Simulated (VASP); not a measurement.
Set up this calculation in VASP 6.6.1, as the native input.

```yaml
Task: single point
Functional: PBE
Potentials_or_basis: VASP PAW PBE potentials, release 64 (Rb_sv, Au)
Cutoff: 520 eV
k_mesh: 10 × 10 × 10
Occupations: gaussian, width 0.01 eV
Spin: no spin polarisation
Dipole_correction: no
Further_INCAR_settings: ALGO = Normal; EDIFF = 1e-07; NBANDS = 17
```

The structure of RbAu lies in POSCAR:

```
RbAu
1.0
    4.1952335780      0.0000000000      0.0000000000
    0.0000000000      4.1952335780      0.0000000000
    0.0000000000      0.0000000000      4.1952335780
Rb Au
1 1
Direct
    0.5000000000      0.5000000000      0.5000000000
    0.0000000000      0.0000000000      0.0000000000
```

One way to write it, as run:

INCAR

```
SYSTEM = RbAu
  PREC = Accurate
  ENCUT = 520
  EDIFF = 1E-7
  ISMEAR = 0
  SIGMA = 0.01
  LREAL = .False.
  LASPH = .True.
  NELM = 60
  ALGO = Normal
  ISIF = 2
  LWAVE = .False.
  LCHARG = .False.
  GGA = PE
  NBANDS = 17
```

KPOINTS

```
regular mesh
0
Gamma
  10 10 10
  0 0 0
```

Potentials or basis: VASP PAW PBE potentials, release 64 (Rb_sv, Au).

Command:

```bash
$ cat potpaw_PBE.64/Rb_sv/POTCAR potpaw_PBE.64/Au/POTCAR > POTCAR
$ mpirun -np 1 vasp_std > vasp.out
```

Results of the run:

```yaml
Pressure: 0.0 GPa
Band_gap_on_the_k_mesh: 0.41 eV, indirect (least direct gap 1.85 eV)
```

Caveat: spin-orbit coupling is left out, which moves the levels of the heavy elements.

Run time: 18 s on 1 thread of Intel(R) Xeon(R) 6975P-C (Granite Rapids) (shared host), peak memory 0.21 GiB.
